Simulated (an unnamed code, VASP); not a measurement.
# V4GaS8: VASP beside the unnamed code

Wanted: the spread between two codes on one cell, functional and k mesh. The cell is taken from a series of runs on this material, whose earlier steps may have relaxed, scaled, displaced or heated it; both programs get it as it stands.

Main program and level: unnamed code; plane waves, with VASP 6.6.1 beside it; single point at PBE.

## Step 1: Starting point

It takes space group F-43m (No. 216, cubic). The conventional cell has a = 9.661 Å, b = 9.661 Å, c = 9.661 Å, α = 90.00°, β = 90.00°, γ = 90.00°. Nearest to Ga lie 4 S at 2.27 Å. Nearest to V lie 6 S at 2.30 to 2.53 Å. Nearest to S lie 1 Ga at 2.27 Å and 3 V at 2.53 Å. Nearest to S lie 3 V at 2.30 Å. Farther neighbours and most contacts between anions are not listed.

## Step 2: unnamed code: single point, PBE

The unnamed code runs on its default PAW (the set named soft_2) files.

With cell and atoms fixed, the geometry can't cause a difference; cores, projectors, grids and the points listed under the comparison can.

input.yaml

```yaml
crystal:
  lattice:
    - [0.0, 4.8305, 4.8305]
    - [4.8305, 0.0, 4.8305]
    - [4.8305, 4.8305, 0.0]
  atoms:
    - { symbol: Ga, position: [0.0, 0.0, 0.0] }
    - { symbol: V, position: [0.818, 0.394, 0.394], spin: 2.0 }
    - { symbol: V, position: [0.394, 0.394, 0.394], spin: -2.0 }
    - { symbol: V, position: [0.394, 0.394, 0.818], spin: 2.0 }
    - { symbol: V, position: [0.394, 0.818, 0.394], spin: -2.0 }
    - { symbol: S, position: [0.5926, 0.1358, 0.1358] }
    - { symbol: S, position: [0.1358, 0.1358, 0.1358] }
    - { symbol: S, position: [0.1358, 0.1358, 0.5926] }
    - { symbol: S, position: [0.1358, 0.5926, 0.1358] }
    - { symbol: S, position: [0.1121, 0.6293, 0.6293] }
    - { symbol: S, position: [0.6293, 0.6293, 0.6293] }
    - { symbol: S, position: [0.6293, 0.6293, 0.1121] }
    - { symbol: S, position: [0.6293, 0.1121, 0.6293] }
hamiltonian:
  xc: pbe
  pseudopotentials: { kind: paw }
magnetization:
  spin_polarized: true
kpoints:
  mp_grid: { grid: [4, 4, 4] }
  band_path:
    path:
      - [0.0, 0.0, 0.0]
      - [0.14286, 0.0, 0.14286]
      - [0.35714, 0.0, 0.35714]
      - [0.5, 0.0, 0.5]
      - [0.5, 0.07143, 0.57143]
      - [0.5, 0.17857, 0.67857]
      - [0.5, 0.25, 0.75]
      - [0.44643, 0.30357, 0.75]
      - [0.41071, 0.33929, 0.75]
      - [0.375, 0.375, 0.75]
      - [0.21429, 0.21429, 0.42857]
      - [0.10714, 0.10714, 0.21429]
      - [0.0, 0.0, 0.0]
      - [0.21429, 0.21429, 0.21429]
      - [0.42857, 0.42857, 0.42857]
      - [0.5, 0.5, 0.5]
      - [0.55357, 0.39286, 0.55357]
      - [0.60714, 0.28571, 0.60714]
      - [0.60714, 0.25, 0.64286]
      - [0.57143, 0.25, 0.67857]
      - [0.51786, 0.25, 0.73214]
      - [0.5, 0.28571, 0.71429]
      - [0.5, 0.35714, 0.64286]
      - [0.5, 0.46429, 0.53571]
      - [0.48214, 0.48214, 0.53571]
      - [0.42857, 0.42857, 0.64286]
      - [0.39286, 0.39286, 0.71429]
      - [0.60714, 0.21429, 0.60714]
      - [0.55357, 0.10714, 0.55357]
      - [0.5, 0.0, 0.5]
    npoints: 1
scf:
  occupations: { method: gaussian, width: 0.03 }
  n_extra_bands: 18
output:
  forces: true
  stress: true
  eigenvalues: true
```

On the command line:

```console
$ dft run input.yaml --threads 4 --pin off --max-ram 9216MiB --backend cpu --events-out ev --progress --plain --runs-dir out
```

Numbers of over 12 decimals in the logs are rounded to 6 here.

The program printed:

```text
scf.n_extra_bands = 18 over 57 filled bands (N_el = 113.0): the run solves 75 bands
Engine: dft, aarch64-unknown-linux-gnu
Pseudopotentials: kind: paw
Pseudopotential: Ga, paw, valence charge 13, recommended cutoff 420 eV (normal), Ga.paw
Pseudopotential: V, paw, valence charge 13, recommended cutoff 420 eV (normal), V.paw
Pseudopotential: S, paw, valence charge 6, recommended cutoff 420 eV (normal), S.paw
Functional definition: PBE
  parameter kappa = 0.804
  parameter beta = 0.066725
  exchange = pbe_x(kappa = kappa, mu = beta*pi^2/3)
  correlation = pbe_c(beta = beta)
Crystal: 13 atoms, lattice volume = 225.427 Å³
Basis set: ecut = 420 eV, 4477 PW (Γ), exchange–correlation on 96×96×96 points (8 copies of the dense FFT grid, shifted against one another)
Bands: 75, of which v1, the nominal top of the filled ones, is band 57 counted from 1 (56 counted from 0)
Symmetry: 4 space group operations
Space group: Imm2 (ITA 44), of the structure as read, at distance tolerance 6.1e-5 Å
Magnetic group: BNS 119.318 (UNI 978), of the structure as read, at distance tolerance 6.1e-5 Å
k-points: 18 of 64 (time reversal used)
Non-local potential: Ga, projectors of the file, l = 0: 2, l = 1: 2, l = 2: 3, l = 3: 1
Non-local potential: V, projectors of the file, l = 0: 3, l = 1: 2, l = 2: 3, l = 3: 1
Non-local potential: S, projectors of the file, l = 0: 2, l = 1: 2, l = 2: 2
PAW form: soft (Blöchl's): semilocal exchange-correlation on the pseudo side does not see the compensation charge
PAW one-centre angular grid: Ga, 590 points (default); XC on 64 Gauss nodes
PAW one-centre angular grid: V, 590 points (default); XC on 64 Gauss nodes
PAW one-centre angular grid: S, 110 points (default); XC on 64 Gauss nodes
Initial density: superposition of atomic densities (chi_scale 0.1, normalization cell, long waves kept (reshape's long-wave potential 0.02 eV rms))
Starting moments: Σ|m| = 8 μB on 4 of 13 sites
Starting magnetic order: altermagnet, d-wave, planar spin-momentum locking; spin-degenerate planes through Γ normal to [1 -1 -1], [1 1 -1] of the run's lattice
Initial wavefunctions: pseudopotential atomic-orbital guess
Functional: x = pbe(κ = 0.804, μ = 0.219515), c = pbe(β = 0.066725)
SCF iter   1: F=—  HF=-22665.531851 eV  |F-HF|=—  |Δ(HF+E_count)|=         —  Δρ=5.62e-2 (↑5.62e-2 ↓5.62e-2)  dr2=1.10e1  dr2_m=5.15e0  M=-0.001 μB ∫|m|=2.728 μB  β_m=0.30  ethr=3.10e-3  ⟨swp⟩=6.0  Hψ=10053  notcnv=0  defer=70
Mixer restart at iter 1: flushing history
preconditioner: auto → Kerker (q_TF=auto, 2.432 Å⁻¹)  [metal: Δε(μ)=0.034 eV  Ē_g=8.881 eV  σ=0.030 eV  W_gap=0.49  n_scr=58 (ndim 8)  ℏωp=22.3 eV  f_vac=0.000  D(μ)=5.52/eV (n_scr^D=26)]
spin=Collinear: Kerker preconditioning applied to the charge; magnetization (m = ρ↑ − ρ↓) channel mixes plain (no charge-response kernel on spin).
SCF iter   2: F=—  HF=-22662.591046 eV  |F-HF|=—  |Δ(HF+E_count)|=    2.94e0  Δρ=3.61e-2 (↑3.61e-2 ↓3.61e-2)  dr2=7.56e0  dr2_m=2.10e0  M=-0.000 μB ∫|m|=3.053 μB  β_m=0.56  ethr=3.10e-3  ⟨swp⟩=3.0  Hψ=4512  notcnv=0  defer=458
preconditioner: auto → Resta (q_TF=auto, 2.432 Å⁻¹)  ε∞=7.5  [insulator: Δε(μ)=0.043 eV  Ē_g=8.732 eV  σ=0.030 eV  W_gap=0.52  n_scr=58 (ndim 8)  ℏωp=22.3 eV  f_vac=0.000  D(μ)=6.38/eV (n_scr^D=58)  ε∞_Penn≈7.5]
spin=Collinear: Resta preconditioning applied to the charge; magnetization (m = ρ↑ − ρ↓) channel mixes plain (no charge-response kernel on spin).
SCF iter   3: F=—  HF=-22661.524471 eV  |F-HF|=—  |Δ(HF+E_count)|=    1.07e0  Δρ=1.02e-2 (↑1.02e-2 ↓1.02e-2)  dr2=1.24e0  dr2_m=1.20e-1  M=0.000 μB ∫|m|=3.077 μB  β_m=0.64  ethr=3.10e-3  ⟨swp⟩=2.8  Hψ=3946  notcnv=0  defer=458
SCF iter   4: F=—  HF=-22661.103021 eV  |F-HF|=—  |Δ(HF+E_count)|=   4.21e-1  Δρ=2.82e-3 (↑2.82e-3 ↓2.82e-3)  dr2=8.32e-2  dr2_m=3.25e-3  M=0.000 μB ∫|m|=3.096 μB  β_m=0.80  ethr=1.10e-3  ⟨swp⟩=2.7  Hψ=4284  notcnv=0  defer=408
SCF iter   5: F=—  HF=-22661.158949 eV  |F-HF|=—  |Δ(HF+E_count)|=   5.59e-2  Δρ=1.55e-3 (↑1.55e-3 ↓1.55e-3)  dr2=2.54e-2  dr2_m=1.59e-4  M=0.000 μB ∫|m|=3.061 μB  β_m=0.85  ethr=7.36e-5  ⟨swp⟩=2.0  Hψ=4416  notcnv=0  defer=408
SCF iter   6: F=—  HF=-22661.165994 eV  |F-HF|=—  |Δ(HF+E_count)|=   7.04e-3  Δρ=5.95e-4 (↑5.95e-4 ↓5.95e-4)  dr2=2.94e-3  dr2_m=2.85e-5  M=0.000 μB ∫|m|=3.077 μB  β_m=0.75  ethr=2.25e-5  ⟨swp⟩=2.0  Hψ=4416  notcnv=0  defer=408
SCF iter   7: F=—  HF=-22661.164817 eV  |F-HF|=—  |Δ(HF+E_count)|=   1.18e-3  Δρ=4.60e-4 (↑4.60e-4 ↓4.59e-4)  dr2=2.30e-3  dr2_m=2.70e-5  M=0.000 μB ∫|m|=3.086 μB  β_m=0.82  ethr=2.60e-6  ⟨swp⟩=2.0  Hψ=4766  notcnv=0  defer=408
SCF iter   8: F=—  HF=-22661.165687 eV  |F-HF|=—  |Δ(HF+E_count)|=   8.70e-4  Δρ=1.07e-4 (↑1.07e-4 ↓1.06e-4)  dr2=1.17e-4  dr2_m=4.39e-6  M=0.000 μB ∫|m|=3.080 μB  β_m=0.91  ethr=2.04e-6  ⟨swp⟩=2.0  Hψ=4300  notcnv=0  defer=408
[...]
SCF iter   7: F=—  HF=-22661.182442 eV  |F-HF|=—  |Δ(HF+E_count)|=   2.32e-7  Δρ=6.10e-6 (↑5.77e-6 ↓6.10e-6)  dr2=4.88e-7  dr2_m=8.48e-9  M=0.961 μB ∫|m|=3.272 μB  ethr=3.80e-9  ⟨swp⟩=1.0  Hψ=11555  notcnv=0
SCF iter   8: F=—  HF=-22661.182442 eV  |F-HF|=—  |Δ(HF+E_count)|=   1.46e-8  Δρ=2.78e-6 (↑2.07e-6 ↓2.78e-6)  dr2=6.34e-8  dr2_m=2.63e-9  M=0.961 μB ∫|m|=3.272 μB  ethr=8.85e-11  ⟨swp⟩=1.0  Hψ=11088  notcnv=0
SCF iter   9: F=—  HF=-22661.182442 eV  |F-HF|=—  |Δ(HF+E_count)|=   2.15e-8  Δρ=2.01e-6 (↑1.15e-6 ↓2.01e-6)  dr2=4.18e-8  dr2_m=7.71e-10  M=0.961 μB ∫|m|=3.272 μB  ethr=6.61e-11  ⟨swp⟩=1.0  Hψ=14714  notcnv=0
SCF iter  10: F=-22661.182442 eV  HF=-22661.182442 eV  |F-HF|=1.92e-9  |Δ(HF+E_count)|=  3.24e-10  Δρ=6.25e-7 (↑6.25e-7 ↓3.30e-7)  dr2=2.23e-9  dr2_m=2.28e-10  M=0.961 μB ∫|m|=3.272 μB  ethr=4.07e-11  ⟨swp⟩=1.0  Hψ=11088  notcnv=0
SCF iter  11: F=-22661.182442 eV  HF=-22661.182442 eV  |F-HF|=1.93e-9  |Δ(HF+E_count)|=  7.28e-12  Δρ=6.26e-7 (↑6.26e-7 ↓3.31e-7)  dr2=2.24e-9  dr2_m=2.29e-10  M=0.961 μB ∫|m|=3.272 μB  ethr=1.97e-12  ⟨swp⟩=1.0  Hψ=14657  notcnv=0
SCF 7 converged in 11 iterations: F = -22661.182442 eV  dr2 = 2.24e-9
iter 1 solved again at ethr=1.99e-12 eV; its pass at ethr=3.10e-3 eV (dr2=2.25e-9 eV) is discarded
SCF iter   1: F=—  HF=-22661.182442 eV  |F-HF|=—  |Δ(HF+E_count)|=         —  Δρ=6.26e-7 (↑6.26e-7 ↓3.31e-7)  dr2=2.24e-9  dr2_m=2.30e-10  M=0.961 μB ∫|m|=3.272 μB  β_m=0.30  ethr=1.99e-12  ⟨swp⟩=3.4  Hψ=18395  notcnv=0  defer=7
preconditioner: auto → Resta (q_TF=auto, 2.432 Å⁻¹)  ε∞=7.5  [insulator: Δε(μ)=0.045 eV  Ē_g=8.751 eV  σ=0.030 eV  W_gap=0.72  n_scr=58 (ndim 8)  ℏωp=22.3 eV  f_vac=0.010  D(μ)=2.35/eV (n_scr^D=14)  ε∞_Penn≈7.5]
spin=Collinear: Resta preconditioning applied to the charge; magnetization (m = ρ↑ − ρ↓) channel mixes plain (no charge-response kernel on spin).
SCF iter   2: F=-22661.182442 eV  HF=-22661.182442 eV  |F-HF|=6.32e-9  |Δ(HF+E_count)|=  2.87e-10  Δρ=9.09e-7 (↑9.09e-7 ↓5.55e-7)  dr2=6.84e-9  dr2_m=2.65e-10  M=0.961 μB ∫|m|=3.272 μB  ethr=1.98e-12  ⟨swp⟩=5.4  Hψ=15703  notcnv=0
SCF 8 converged in 2 iterations: F = -22661.182442 eV  dr2 = 6.84e-9
WARN: the starting moments were not kept: 1 of 4 ended reversed and 3 kept their direction, counting a site from 0.1 of the cell's largest site moment. The largest reversed, site 4 (counted from 0, in the order of the report's site_moments_mub), started with -2.0 μB and closes at +3.3e-1 μB in its sphere. The starting moments cancel, and the net magnetisation is 9.7e-1 μB in size, over 0.1 of its absolute magnetisati [...]
NSCF: frozen V_eff on 30 k-points
SCF converged after 2 iterations
Stability not told: the SCF's own minimisation came to no verdict on its close; the lowest value that the minimisation read is 6.1e-2 (residual 1.3e-2): no lower mode is shown, and none is ruled out
Magnetization: 0.9606 μB (56.9803 up, 56.0197 down)
Absolute magnetization: 3.3046 μB (∫|ρ↑−ρ↓|, with the PAW one-centre terms)
Spin contamination: 0.8525 ħ² per cell (⟨S²⟩ above its minimum at these occupations)
Per-site moments (μB) at R_I (Å): [(0.00285774, 0.937360), (0.892471, 0.946859), (-0.696072, 0.946859), (0.335267, 0.946859), (0.334888, 0.946859), (-0.00627507, 0.937360), (-0.014858, 0.937360), (-0.00781061, 0.937360), (-0.00781483, 0.937360), (-0.018410, 0.946859), (-0.00615001, 0.946859), (-0.017903, 0.946859), (-0.017911, 0.946859)]
Free energy (F): -22661.182442 eV
Harris-Foulkes:  -22661.182442 eV  (|F-HF|=6.32e-9)
Internal energy: -22661.181383 eV  (E = F + TS)
E sigma→0 (E₀):  -22661.181912 eV
Entropy (-TS):   -0.001059 eV (-0.081 meV/atom)
Fermi energy:    9.343658 eV
--- Per-component energies (eV) ---
  E_band       = -921.484359
  E_kinetic    = 2318.008323
  E_local      = -9264.898227  (includes V_loc(G=0)·N_el)
  E_nonlocal   = 468.597517
  E_hartree    = 4110.014439
  E_xc         = -1369.576002
  E_vxc        = -1421.646914  (∫ρ·V_xc dr)
  E_paw        = -11242.318852  (= ΣΔE_a)
  E_vpaw       = -1241.574803  (= ΣTr[D̂ρ^β])
  E_aug_tail   = 0.000911  (compensation charges beyond the density's cutoff)
  E_ewald      = -7681.009491
  E_smearing   = -0.001059  (= −TS)
  E_closure    = -0.000000  (closes the sum)
  Σ components = -22661.182442   (vs F -22661.182442, Δ=0.00e0)
--- Forces (eV/Å), atoms counted from 1 ---
  atom   1  Ga    -0.03270928    -0.01785170    -0.01787115
  atom   2  V     -0.12535882    -0.12749908    -0.12743424
  atom   3  V      0.30237286     0.35850774     0.35861730
  atom   4  V     -0.31338726    -0.46489016     0.21214155
  atom   5  V     -0.31360026     0.21240632    -0.46504969
  atom   6  S      0.18918584    -0.19479902    -0.19478864
  atom   7  S      0.18608126     0.20581316     0.20582295
  atom   8  S     -0.16902623    -0.18454376     0.16983986
  atom   9  S     -0.16902100     0.16983155    -0.18452949
  atom  10  S      0.03942631     0.12475623     0.12481593
  atom  11  S     -0.15382854    -0.16523848    -0.16527018
  atom  12  S      0.27983905     0.08001243     0.00352675
  atom  13  S      0.27999430     0.00352556     0.08019888
  max |Σ_I F_I| component: 3.18e-5 eV/Å
--- Stress (GPa, compression-positive) ---
        0.286489      -0.467834      -0.468436
       -0.467836       0.526570       0.013315
       -0.468434       0.013315       0.526190
  P = ⅓ Tr σ = 0.4464 GPa (4.464 kbar)
--- Band table (eV; the first three rows and the last of 72) ---
  k-point 0 ↑: bands = [... 53 lower, 8.4007, 8.4274, 8.4610, 9.2641, 9.3805, 9.4003, 10.3098, 10.4753, ... 14 higher]
  k-point 1 ↑: bands = [... 53 lower, 8.2249, 8.6128, 8.6550, 9.3188, 9.4298, 9.5368, 10.2668, 10.3968, ... 14 higher]
  k-point 2 ↑: bands = [... 53 lower, 8.3892, 8.7473, 8.7773, 9.3066, 9.4138, 9.5726, 10.2917, 10.3839, ... 14 higher]
  k-point 35 ↓: bands = [... 53 lower, 8.5268, 8.8902, 9.0302, 9.6366, 9.6985, 9.7645, 10.5255, 10.5311, ... 14 higher]
```

It took 31 min on 4 threads of Arm Neoverse N1, shared host; peak memory 3 GiB.

[end of part 1 of 2]

[Lines on the potential files, build, host, timing and source positions are cut from VASP's logs without a mark.]

[Logs are printed without paths, hosts, clocks, repeated set-up lines and the standing remarks that a program may print on its own settings, such as how far it seeks lower states.]

[Hosts, paths, dates, database ids (printed as entryN), source tags and the programs' standing remarks are cut or masked in the printed files.]
